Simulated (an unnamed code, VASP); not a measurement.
# SnPHO3: VASP beside the unnamed code

One calculation is typed for both programs; each brings its own data sets. How far apart do they land? The cell is taken from a series of runs on this material, whose earlier steps may have relaxed, scaled, displaced or heated it; both programs get it as it stands.

Program: the unnamed code. Level of theory: plane waves, with VASP 6.6.1 beside it; PBE. Results are calculated unless marked as measured.

### Step 1. Set-up

Symmetry: Cc, No. 9, monoclinic system. Conventional cell: a = 7.076 Å, b = 12.347 Å, c = 4.682 Å, α = 90.00°, β = 120.93°, γ = 90.00°. Sn has 3 O at 2.17 to 2.24 Å nearest. Nearest to H lie 1 P at 1.41 Å. Nearest to P lie 1 H at 1.41 Å and 3 O at 1.54 to 1.55 Å. Nearest to O lie 1 P at 1.54 Å and 1 Sn at 2.24 Å. Nearest to O lie 1 P at 1.54 Å and 1 Sn at 2.17 Å. O has 1 P at 1.55 Å and 1 Sn at 2.19 Å nearest. Farther neighbours and most contacts between anions are not listed.

As a file:

```cif
data_structure
_symmetry_space_group_name_H-M 'P 1'
_symmetry_Int_Tables_number 1
_cell_length_a 7.1153
_cell_length_b 7.1153
_cell_length_c 4.6819
_cell_angle_alpha 104.807
_cell_angle_beta 104.807
_cell_angle_gamma 120.368
_cell_volume 175.43
loop_
_atom_site_label
_atom_site_type_symbol
_atom_site_fract_x
_atom_site_fract_y
_atom_site_fract_z
_atom_site_occupancy
Sn1 Sn 0.03463 0.75762 0.94131 1
Sn2 Sn 0.75762 0.03463 0.44131 1
H3 H 0.41254 0.30196 0.89693 1
H4 H 0.30196 0.41254 0.39693 1
P5 P 0.63862 0.36570 0.10893 1
P6 P 0.36570 0.63862 0.60893 1
O7 O 0.76269 0.60704 0.41906 1
O8 O 0.60704 0.76269 0.91906 1
O9 O 0.56563 0.14316 0.17399 1
O10 O 0.14316 0.56563 0.67399 1
O11 O 0.79227 0.39886 0.91665 1
O12 O 0.39886 0.79227 0.41665 1
```

### Step 2. The unnamed code: single point, PBE

The unnamed code runs on its PAW soft_1 files.

A single point takes one fixed geometry, so differences don't come from the geometry; what else differs is listed under the comparison.

The input, input.yaml:

```yaml
crystal:
  lattice:
    - [3.53785, -6.1734, 0.0]
    - [3.53785, 6.1734, 0.0]
    - [-2.4064519505, 0.0, 4.0161146174]
  atoms:
    - { symbol: Sn, position: [0.0346348397, 0.7576168482, 0.9413116492] }
    - { symbol: Sn, position: [0.7576168482, 0.0346348397, 0.4413116492] }
    - { symbol: H, position: [0.4125363365, 0.3019608886, 0.896928282] }
    - { symbol: H, position: [0.3019608886, 0.4125363365, 0.396928282] }
    - { symbol: P, position: [0.6386177545, 0.3656956079, 0.108934328] }
    - { symbol: P, position: [0.3656956079, 0.6386177545, 0.608934328] }
    - { symbol: O, position: [0.762687513, 0.6070401173, 0.4190579079] }
    - { symbol: O, position: [0.6070401173, 0.762687513, 0.9190579079] }
    - { symbol: O, position: [0.5656347291, 0.1431609431, 0.173991049] }
    - { symbol: O, position: [0.1431609431, 0.5656347291, 0.673991049] }
    - { symbol: O, position: [0.7922713772, 0.3988630448, 0.916646784] }
    - { symbol: O, position: [0.3988630448, 0.7922713772, 0.416646784] }
kpoints:
  mp_grid: { grid: [4, 4, 6] }
hamiltonian:
  xc: pbe
  pseudopotentials: { kind: paw, paw: { folder: soft_1 } }
scf:
  occupations: { method: fixed }
  n_extra_bands: 120
output:
  optics: { e_range: [0, 25], de: 0.1, sigma: 0.2 }
```

The run is started by

```sh
dft run input.yaml --threads 2 --pin off --max-ram 92160MiB --backend cuda --events-out ev --progress --plain --runs-dir out --devices 1 --max-vram 13GiB
```

Numbers of over 12 decimals in the logs are rounded to 6 here.

What it wrote:

```text
scf.n_extra_bands = 120 over 38 filled bands (N_el = 76.0): the run solves 158 bands
GPUs: using 1 of 1 available (devices: 1).
Engine: dft, x86_64-unknown-linux-gnu
Pseudopotentials: kind: paw
Pseudopotential: Sn, paw, valence charge 14, recommended cutoff 420 eV (normal), soft_1/Sn.paw
Pseudopotential: H, paw, valence charge 1, recommended cutoff 420 eV (normal), soft_1/H.paw
Pseudopotential: P, paw, valence charge 5, recommended cutoff 420 eV (normal), soft_1/P.paw
Pseudopotential: O, paw, valence charge 6, recommended cutoff 420 eV (normal), soft_1/O.paw
Functional definition: PBE
  parameter kappa = 0.804
  parameter beta = 0.066725
  exchange = pbe_x(kappa = kappa, mu = beta*pi^2/3)
  correlation = pbe_c(beta = beta)
device memory: the entry about to start is reckoned to put 5.0 GiB on a device that reports 54.0 GiB free (of which the cap on the GPU budget leaves the run 13.0 GiB)
GPU FFT provider: cuFFT
GPU libraries: cuBLAS 13.8.2, cuFFT 12.4.0, cuSOLVER 12.3.4
Crystal: 12 atoms, lattice volume = 175.428 Å³
Basis set: ecut = 420 eV, 3423 PW (Γ)
Bands: 158, of which v1, the nominal top of the filled ones, is band 38 counted from 1 (37 counted from 0)
Symmetry: 2 space group operations
Space group: Cc (ITA 9), of the structure as read, at distance tolerance 5.6e-5 Å
k-points: 34 of 96 (time reversal used)
Non-local potential: Sn, projectors of the file, l = 0: 2, l = 1: 2, l = 2: 2, l = 3: 1
Non-local potential: H, projectors of the file, l = 0: 2, l = 1: 1
Non-local potential: P, projectors of the file, l = 0: 2, l = 1: 2, l = 2: 1
Non-local potential: O, projectors of the file, l = 0: 2, l = 1: 2, l = 2: 1
PAW form: soft (Blöchl's): semilocal exchange-correlation on the pseudo side does not see the compensation charge
PAW one-centre angular grid: Sn, 590 points (default); XC on 64 Gauss nodes
PAW one-centre angular grid: H, 110 points (default); XC on 64 Gauss nodes
PAW one-centre angular grid: P, 110 points (default); XC on 64 Gauss nodes
PAW one-centre angular grid: O, 110 points (default); XC on 64 Gauss nodes
Initial density: superposition of atomic densities (chi_scale 0.1, normalization cell, long waves kept (reshape's long-wave potential 0.29 eV rms))
Initial wavefunctions: pseudopotential atomic-orbital guess
GPU buffer pool allocated for 73728 grid points (all kernels)
GPU transforms: local potential and band sums: pruned to the plane-wave sphere, on 48×48×32
Functional: x = pbe(κ = 0.804, μ = 0.219515), c = pbe(β = 0.066725)
SCF iter   1: F=—  HF=-17002.348567 eV  |F-HF|=—  |Δ(HF+E_count)|=         —  Δρ=7.80e-2  dr2=9.55e0  ethr=3.10e-3  ⟨swp⟩=4.3  Hψ=19349  notcnv=0  defer=3993
preconditioner: auto → Resta (q_TF=auto, 2.373 Å⁻¹)  ε∞=1.5  [insulator: Δε(μ)=3.884 eV  Ē_g=35.926 eV  n_scr=42 (ndim 8)  ℏωp=24.4 eV  f_vac=0.044  ε∞_Penn≈1.5]
SCF iter   2: F=—  HF=-16999.803438 eV  |F-HF|=—  |Δ(HF+E_count)|=    2.55e0  Δρ=3.51e-2  dr2=1.27e0  ethr=3.10e-3  ⟨swp⟩=2.1  Hψ=7423  notcnv=0  defer=3949
SCF iter   3: F=—  HF=-16999.609823 eV  |F-HF|=—  |Δ(HF+E_count)|=   1.94e-1  Δρ=1.54e-2  dr2=3.43e-1  ethr=1.67e-3  ⟨swp⟩=2.0  Hψ=2339  notcnv=0  defer=3993
SCF iter   4: F=—  HF=-16999.567385 eV  |F-HF|=—  |Δ(HF+E_count)|=   4.24e-2  Δρ=4.72e-3  dr2=2.36e-2  ethr=4.51e-4  ⟨swp⟩=2.0  Hψ=6141  notcnv=0  defer=4012
SCF iter   5: F=—  HF=-16999.569714 eV  |F-HF|=—  |Δ(HF+E_count)|=   2.33e-3  Δρ=2.24e-3  dr2=7.33e-3  ethr=3.11e-5  ⟨swp⟩=2.4  Hψ=2565  notcnv=0  defer=4012
SCF iter   6: F=—  HF=-16999.568948 eV  |F-HF|=—  |Δ(HF+E_count)|=   7.66e-4  Δρ=6.20e-4  dr2=4.90e-4  ethr=9.64e-6  ⟨swp⟩=2.9  Hψ=2338  notcnv=0  defer=4012
SCF iter   7: F=—  HF=-16999.569319 eV  |F-HF|=—  |Δ(HF+E_count)|=   3.72e-4  Δρ=1.66e-4  dr2=2.97e-5  ethr=6.44e-7  ⟨swp⟩=2.4  Hψ=2336  notcnv=0  defer=4012
SCF iter   8: F=—  HF=-16999.569016 eV  |F-HF|=—  |Δ(HF+E_count)|=   3.04e-4  Δρ=3.49e-5  dr2=1.61e-6  ethr=3.90e-8  ⟨swp⟩=2.1  Hψ=2262  notcnv=0  defer=4011
SCF iter   9: F=—  HF=-16999.569376 eV  |F-HF|=—  |Δ(HF+E_count)|=   3.60e-4  Δρ=2.98e-5  dr2=1.31e-6  ethr=2.11e-9  ⟨swp⟩=2.6  Hψ=3589  notcnv=0  defer=4010
SCF iter  10: F=—  HF=-16999.569376 eV  |F-HF|=—  |Δ(HF+E_count)|=   1.04e-7  Δρ=4.67e-6  dr2=2.79e-8  ethr=1.73e-9  ⟨swp⟩=2.0  Hψ=2277  notcnv=0  defer=4010
SCF iter  11: F=—  HF=-16999.569376 eV  |F-HF|=—  |Δ(HF+E_count)|=   5.60e-8  Δρ=9.59e-7  dr2=1.49e-9  ethr=3.67e-11  ⟨swp⟩=3.0  Hψ=2334  notcnv=0  defer=4009
SCF iter  12: F=—  HF=-16999.569376 eV  |F-HF|=—  |Δ(HF+E_count)|=   3.71e-9  Δρ=3.88e-7  dr2=2.16e-10  ethr=1.96e-12  ⟨swp⟩=2.8  Hψ=3084  notcnv=0  defer=4009
SCF iter  13: F=—  HF=-16999.569376 eV  |F-HF|=—  |Δ(HF+E_count)|=  2.40e-10  Δρ=2.29e-7  dr2=7.07e-11  ethr=1.00e-12  ⟨swp⟩=2.0  Hψ=2185  notcnv=0  defer=4009
SCF iter  14: F=-16999.569376 eV  HF=-16999.569376 eV  |F-HF|=7.28e-12  |Δ(HF+E_count)|=  2.91e-11  Δρ=6.25e-8  dr2=5.73e-12  ethr=1.00e-12  ⟨swp⟩=17.2  Hψ=53034  notcnv=0
SCF 1 converged in 14 iterations: F = -16999.569376 eV  dr2 = 5.73e-12
  greatest PAW one-centre occupation: 0.993 electrons in one spin orbital (limit 2), on the Sn atom at site 1 (counted from 0), in its partial waves of l = 2
device memory: the entry about to start is reckoned to put 0.1 GiB on a device that reports 52.1 GiB free (of which the cap on the GPU budget leaves the run 13.0 GiB)
Optics k sum: 0 of 34 k-points
Optics k sum: 2 of 34 k-points
[...]
Optics k sum: 34 of 34 k-points
device memory: the entry about to start is reckoned to put 0.1 GiB on a device that reports 46.6 GiB free (of which the cap on the GPU budget leaves the run 13.0 GiB)
SCF converged after 14 iterations
Free energy (F): -16999.569376 eV
Harris-Foulkes:  -16999.569376 eV  (|F-HF|=7.28e-12)
Internal energy: -16999.569376 eV  (E = F + TS)
E sigma→0 (E₀):  -16999.569376 eV
Fermi energy:    4.550728 eV
--- Per-component energies (eV) ---
  E_band       = -466.140121
  E_kinetic    = 1532.882822
  E_local      = -6093.802255  (includes V_loc(G=0)·N_el)
  E_nonlocal   = 665.669662
  E_hartree    = 2604.365602
  E_xc         = -848.725832
  E_vxc        = -857.806128  (∫ρ·V_xc dr)
  E_paw        = -10831.569285  (= ΣΔE_a)
  E_vpaw       = -921.818535  (= ΣTr[D̂ρ^β])
  E_aug_tail   = 0.003085  (compensation charges beyond the density's cutoff)
  E_ewald      = -4028.393175
  E_smearing   = -0.000000  (= −TS)
  E_closure    = -0.000000  (closes the sum)
  Σ components = -16999.569376   (vs F -16999.569376, Δ=0.00e0)
--- Band table (eV; the first three rows and the last of 34) ---
  k-point 0: bands = [... 34 lower, 2.7981, 2.8928, 3.7138, 4.5507, 8.3248, 9.5651, 9.6374, 9.8447, ... 116 higher]
  k-point 1: bands = [... 34 lower, 2.7536, 3.0101, 3.6244, 4.4018, 8.3630, 9.3164, 9.5384, 10.1718, ... 116 higher]
  k-point 2: bands = [... 34 lower, 2.8663, 3.2672, 3.4804, 4.1099, 8.2210, 8.6019, 9.7659, 10.1504, ... 116 higher]
  k-point 33: bands = [... 34 lower, 3.1685, 3.1685, 3.7710, 3.7710, 8.2019, 8.2019, 9.5548, 9.5548, ... 116 higher]
```

The job ended after 76 s (1 × NVIDIA H100 80GB HBM3 (shared by up to 6 runs) with 2 threads of AMD EPYC 7R13 (Zen 3), shared host; peak memory 2.9 GiB).

The column dr2 measures how far the density is from self-consistency, as an energy; F and HF (Harris–Foulkes) agree once it is small.

### Step 3. VASP: single point, PBE

The same cell, functional and mesh now go to VASP, with its own data sets.

Lines of VASP's logs that name or quote its potential files are left out.

The input, INCAR:

```
SYSTEM = SnPHO3
PREC = Accurate
ENCUT = 520
EDIFF = 1E-06
NELM = 120
ISMEAR = 0
SIGMA = 0.01
LREAL = .FALSE.
ALGO = Normal
GGA = PE
NBANDS = 50
LORBIT = 11
LWAVE = .FALSE.
LCHARG = .FALSE.
ISIF = 2
LASPH = .TRUE.
GGA_COMPAT = .FALSE.
EFERMI = MIDGAP
KPAR = 2
```

The input, POSCAR:

```
SnPHO3
1.0
    3.5378500000     -6.1734000000      0.0000000000
    3.5378500000      6.1734000000      0.0000000000
   -2.4064519505      0.0000000000      4.0161146174
Sn H P O
2 2 2 6
Direct
    0.0346348397      0.7576168482      0.9413116492
    0.7576168482      0.0346348397      0.4413116492
    0.4125363365      0.3019608886      0.8969282820
    0.3019608886      0.4125363365      0.3969282820
    0.6386177545      0.3656956079      0.1089343280
    0.3656956079      0.6386177545      0.6089343280
    0.7626875130      0.6070401173      0.4190579079
    0.6070401173      0.7626875130      0.9190579079
    0.5656347291      0.1431609431      0.1739910490
    0.1431609431      0.5656347291      0.6739910490
    0.7922713772      0.3988630448      0.9166467840
    0.3988630448      0.7922713772      0.4166467840
```

The input, KPOINTS:

```
Automatic mesh
0
Gamma
4 4 6
0 0 0
```

PAW data sets: Sn_d, H, P and O (PBE family, release 64).

The run is started by

```sh
mpirun -np 2 vasp_std
```

What it wrote:

```text
[banner, memory and clock lines left out]
running    2 mpi-ranks, on    1 nodes
 distrk:  each k-point on    1 cores,    2 groups
 distr:  one band on    1 cores,    1 groups

 POSCAR found type information on POSCAR SnH P O
 POSCAR found :  4 types and      12 ions
 LDA part: xc-table for (Slater+PW92), standard interpolation
 POSCAR, INCAR and KPOINTS ok, starting setup
 FFT: planning ... GRIDC
 FFT: planning ... GRID_SOFT
 FFT: planning ... GRID
 WAVECAR not read
 entering main loop
       N       E                     dE             d eps       ncg     rms          rms(c)
DAV:   1     0.929387908929E+03    0.92939E+03   -0.35442E+04  3798   0.184E+03
DAV:   2     0.855225644955E+02   -0.84387E+03   -0.79519E+03  3800   0.558E+02
DAV:   3    -0.723904446226E+02   -0.15791E+03   -0.15401E+03  3918   0.204E+02
DAV:   4    -0.825490150337E+02   -0.10159E+02   -0.10061E+02  4096   0.575E+01
DAV:   5    -0.829065245155E+02   -0.35751E+00   -0.35671E+00  4448   0.111E+01    0.289E+01
DAV:   6    -0.732876799173E+02    0.96188E+01   -0.36619E+01  5422   0.360E+01    0.162E+01
DAV:   7    -0.732937501511E+02   -0.60702E-02   -0.28896E+00  4560   0.877E+00    0.497E+00
DAV:   8    -0.732267587075E+02    0.66991E-01   -0.28918E-01  4320   0.309E+00    0.212E+00
DAV:   9    -0.732214347937E+02    0.53239E-02   -0.63118E-02  4768   0.191E+00    0.337E-01
DAV:  10    -0.732234036183E+02   -0.19688E-02   -0.10321E-02  4144   0.670E-01    0.168E-01
DAV:  11    -0.732240918384E+02   -0.68822E-03   -0.19861E-03  4704   0.292E-01    0.901E-02
DAV:  12    -0.732242236374E+02   -0.13180E-03   -0.44048E-04  4328   0.173E-01    0.376E-02
DAV:  13    -0.732243009461E+02   -0.77309E-04   -0.12938E-04  4536   0.713E-02    0.182E-02
DAV:  14    -0.732243099049E+02   -0.89588E-05   -0.41596E-05  4440   0.401E-02    0.110E-02
DAV:  15    -0.732243118934E+02   -0.19885E-05   -0.70870E-06  4736   0.177E-02    0.515E-03
DAV:  16    -0.732243126116E+02   -0.71814E-06   -0.13578E-06  2928   0.656E-03
   1 F= -.73224313E+02 E0= -.73224313E+02  d E =0.000000E+00
```

From OUTCAR (step 3):

```text
ion  position               nearest neighbor table
   1  0.035  0.758  0.941-  10 2.17  11 2.19   7 2.24  12 2.80   5 3.26
   2  0.758  0.035  0.441-   9 2.17  12 2.19   8 2.24  11 2.80   6 3.26
   3  0.413  0.302  0.897-   5 1.41
   4  0.302  0.413  0.397-   6 1.41
   5  0.639  0.366  0.109-   3 1.41   9 1.54   7 1.54  11 1.55   1 3.26
   6  0.366  0.639  0.609-   4 1.41  10 1.54   8 1.54  12 1.55   2 3.26
   7  0.763  0.607  0.419-   5 1.54   1 2.24
   8  0.607  0.763  0.919-   6 1.54   2 2.24
   9  0.566  0.143  0.174-   5 1.54   2 2.17
  10  0.143  0.566  0.674-   6 1.54   1 2.17
  11  0.792  0.399  0.917-   5 1.55   1 2.19   2 2.80
  12  0.399  0.792  0.417-   6 1.55   2 2.19   1 2.80

  LATTYP: Found a base centered monoclinic cell.
 ALAT       =     7.0757000000
 B/A-ratio  =     1.7449580960
 C/A-ratio  =     0.6616871829
 COS(beta)  =    -0.5139904634

 Subroutine GETGRP returns: Found  2 space group operations
 (whereof  1 operations were pure point group operations)

The static configuration has the point symmetry C_1 .
 The point group associated with its full space group is C_1h.

 Found     34 irreducible k-points:

   k-points           NKPTS =     34   k-points in BZ     NKDIM =     34   number of bands    NBANDS=     50

   dimension x,y,z NGX =    54 NGY =   54 NGZ =   36
   dimension x,y,z NGXF=   108 NGYF=  108 NGZF=   72

   ENCUT  =  520.0 eV  38.22 Ry    6.18 a.u.  13.23 13.23  8.71*2*pi/ulx,y,z

   NELECT =      76.0000    total number of electrons

 k-points in reciprocal lattice and weights: Automatic mesh
   0.00000000  0.00000000  0.00000000       0.010
   0.25000000  0.00000000  0.00000000       0.042
   0.50000000  0.00000000  0.00000000       0.021
   0.25000000  0.25000000  0.00000000       0.021
   0.50000000  0.25000000  0.00000000       0.042
  -0.25000000  0.25000000  0.00000000       0.021
   0.50000000  0.50000000  0.00000000       0.010
   0.00000000  0.00000000  0.16666667       0.021
   0.25000000  0.00000000  0.16666667       0.042
[...]
-0.25000000  0.25000000  0.50000000       0.021
   0.50000000  0.50000000  0.50000000       0.010

 average (electrostatic) potential at core
       1-103.0793       2-103.0793       3 -33.8059       4 -33.8059       5 -86.7322
       6 -86.7322       7 -71.9678       8 -71.9678       9 -72.1221      10 -72.1221
      11 -72.1647      12 -72.1647

 E-fermi :   4.4462

 k-point     1 :       0.0000    0.0000    0.0000
  band No.  band energies     occupation
    ...
     34       0.6110      2.00000
     35       0.8787      2.00000
     36       0.9795      2.00000
     37       1.8106      2.00000
     38       2.6569      2.00000
     39       6.4013      0.00000
     40       7.6610      0.00000
     41       7.7264      0.00000
     42       7.9312      0.00000
     43       8.1305      0.00000
    ...

 k-point     2 :       0.2500    0.0000    0.0000
  band No.  band energies     occupation
    ...
     34       0.7696      2.00000
     35       0.8421      2.00000
     36       0.9537      2.00000
     37       1.7947      2.00000
     38       2.5334      2.00000
     39       6.6319      0.00000
     40       7.4505      0.00000
     41       7.6315      0.00000
     42       7.9562      0.00000
     43       8.4157      0.00000
    ...

 k-point     3 :       0.5000    0.0000    0.0000
  band No.  band energies     occupation
    ...
     34       0.7283      2.00000
     35       0.8315      2.00000
     36       0.9972      2.00000
     37       1.7641      2.00000
     38       2.4023      2.00000
     39       6.9594      0.00000
     40       7.1969      0.00000
     41       7.6028      0.00000
     42       8.1826      0.00000
     43       8.3825      0.00000
    ...

  Total        2.0757212      1.1791380      1.9676422      0.0000000      0.0000000     -0.5438296
  in kB       18.9574395     10.7689977     17.9703601      0.0000000      0.0000000     -4.9667641
  external PRESSURE =      15.8989324 kB  Pullay stress =       0.0000000 kB

  energy-cutoff  :      520.00
  volume of cell :      175.43
      direct lattice vectors                 reciprocal lattice vectors
     3.537850000 -6.173400000  0.000000000     0.141328773 -0.080992646  0.084684063
     3.537850000  6.173400000  0.000000000     0.141328773  0.080992646  0.084684063
    -2.406451951  0.000000000  4.016114617     0.000000000  0.000000000  0.248996878

 POSITION                                       TOTAL-FORCE (eV/Angst)
 -----------------------------------------------------------------------------------
      0.53765      4.46326      3.78042         0.033239      0.045486      0.042036
      1.74087     -4.46326      1.77236         0.033239     -0.045486      0.042036
      0.36937     -0.68263      3.60217         0.014534     -0.029605      0.023973
      1.57260      0.68263      1.59411         0.014534      0.029605      0.023973
      3.29096     -1.68486      0.43749        -0.014807     -0.007152     -0.029442
      2.08774      1.68486      2.44555        -0.014807      0.007152     -0.029442
      3.83745     -0.96087      1.68298        -0.023246     -0.035104     -0.038862
      2.63422      0.96087      3.69104        -0.023246      0.035104     -0.038862
      2.08891     -2.60810      0.69877         0.055268      0.053490     -0.025350
      0.88569      2.60810      2.70683         0.055268     -0.053490     -0.025350
      2.00819     -2.42867      3.68136        -0.064988      0.024746      0.027646
      3.21141      2.42867      1.67330        -0.064988     -0.024746      0.027646
 -----------------------------------------------------------------------------------
    total drift:                               -0.000504      0.000000      0.000379

  FREE ENERGIE OF THE ION-ELECTRON SYSTEM (eV)
  ---------------------------------------------------
  free  energy   TOTEN  =       -73.2243126116 eV

  energy  without entropy=      -73.2243126116  energy(sigma->0) =      -73.22431261

 total charge
# of ion       s       p       d       tot
------------------------------------------
    1        1.365   0.611  10.045  12.021
    2        1.365   0.611  10.045  12.021
    3        0.601   0.023   0.000   0.625
    4        0.601   0.023   0.000   0.625
    5        0.934   1.507   0.000   2.441
    6        0.934   1.507   0.000   2.441
    7        1.572   3.561   0.000   5.133
    8        1.572   3.561   0.000   5.133
    9        1.569   3.579   0.000   5.148
   10        1.569   3.579   0.000   5.148
   11        1.572   3.556   0.000   5.128
   12        1.572   3.556   0.000   5.128
--------------------------------------------------
tot         15.228  25.673  20.089  60.990

[... 3 further parts left out ...]
```

The run ends at a pressure of 1.59 GPa, with forces up to 0.081 eV/Å.

### Step 4. Side by side

Known differences besides the potentials themselves: fixed occupations in the unnamed code, narrow Gaussian smearing in VASP; the cutoff is 420 eV in the unnamed code and 520 eV in VASP. Total energies have different zeros and are not compared.

Both answers:

| quantity | unnamed code | VASP | difference |
| --- | --- | --- | --- |
| gap on the k mesh (eV) | 3.596 | 3.579 | +0.018 |

A gap on the mesh is an upper bound, since the band edges may lie between its points.

### Step 5. Results

```
difference in gap on the k mesh (single point, PBE) : 0.018 eV
```

The difference in gap on the k mesh is 0.018 eV (single point, PBE), within the 0.08 eV picked in this series as the mark of a large difference. How closely two codes agree says nothing of how well the functional describes the real material.

[Lines on the potential files, build, host, timing and source positions are cut from VASP's logs without a mark.]

[Logs are printed without paths, hosts, clocks, repeated set-up lines and the standing remarks that a program may print on its own settings, such as how far it seeks lower states.]

[Hosts, paths, dates, database ids (printed as entryN), source tags and the programs' standing remarks are cut or masked in the printed files.]

[VASP runs that did not converge can be left out without a line of their own.]
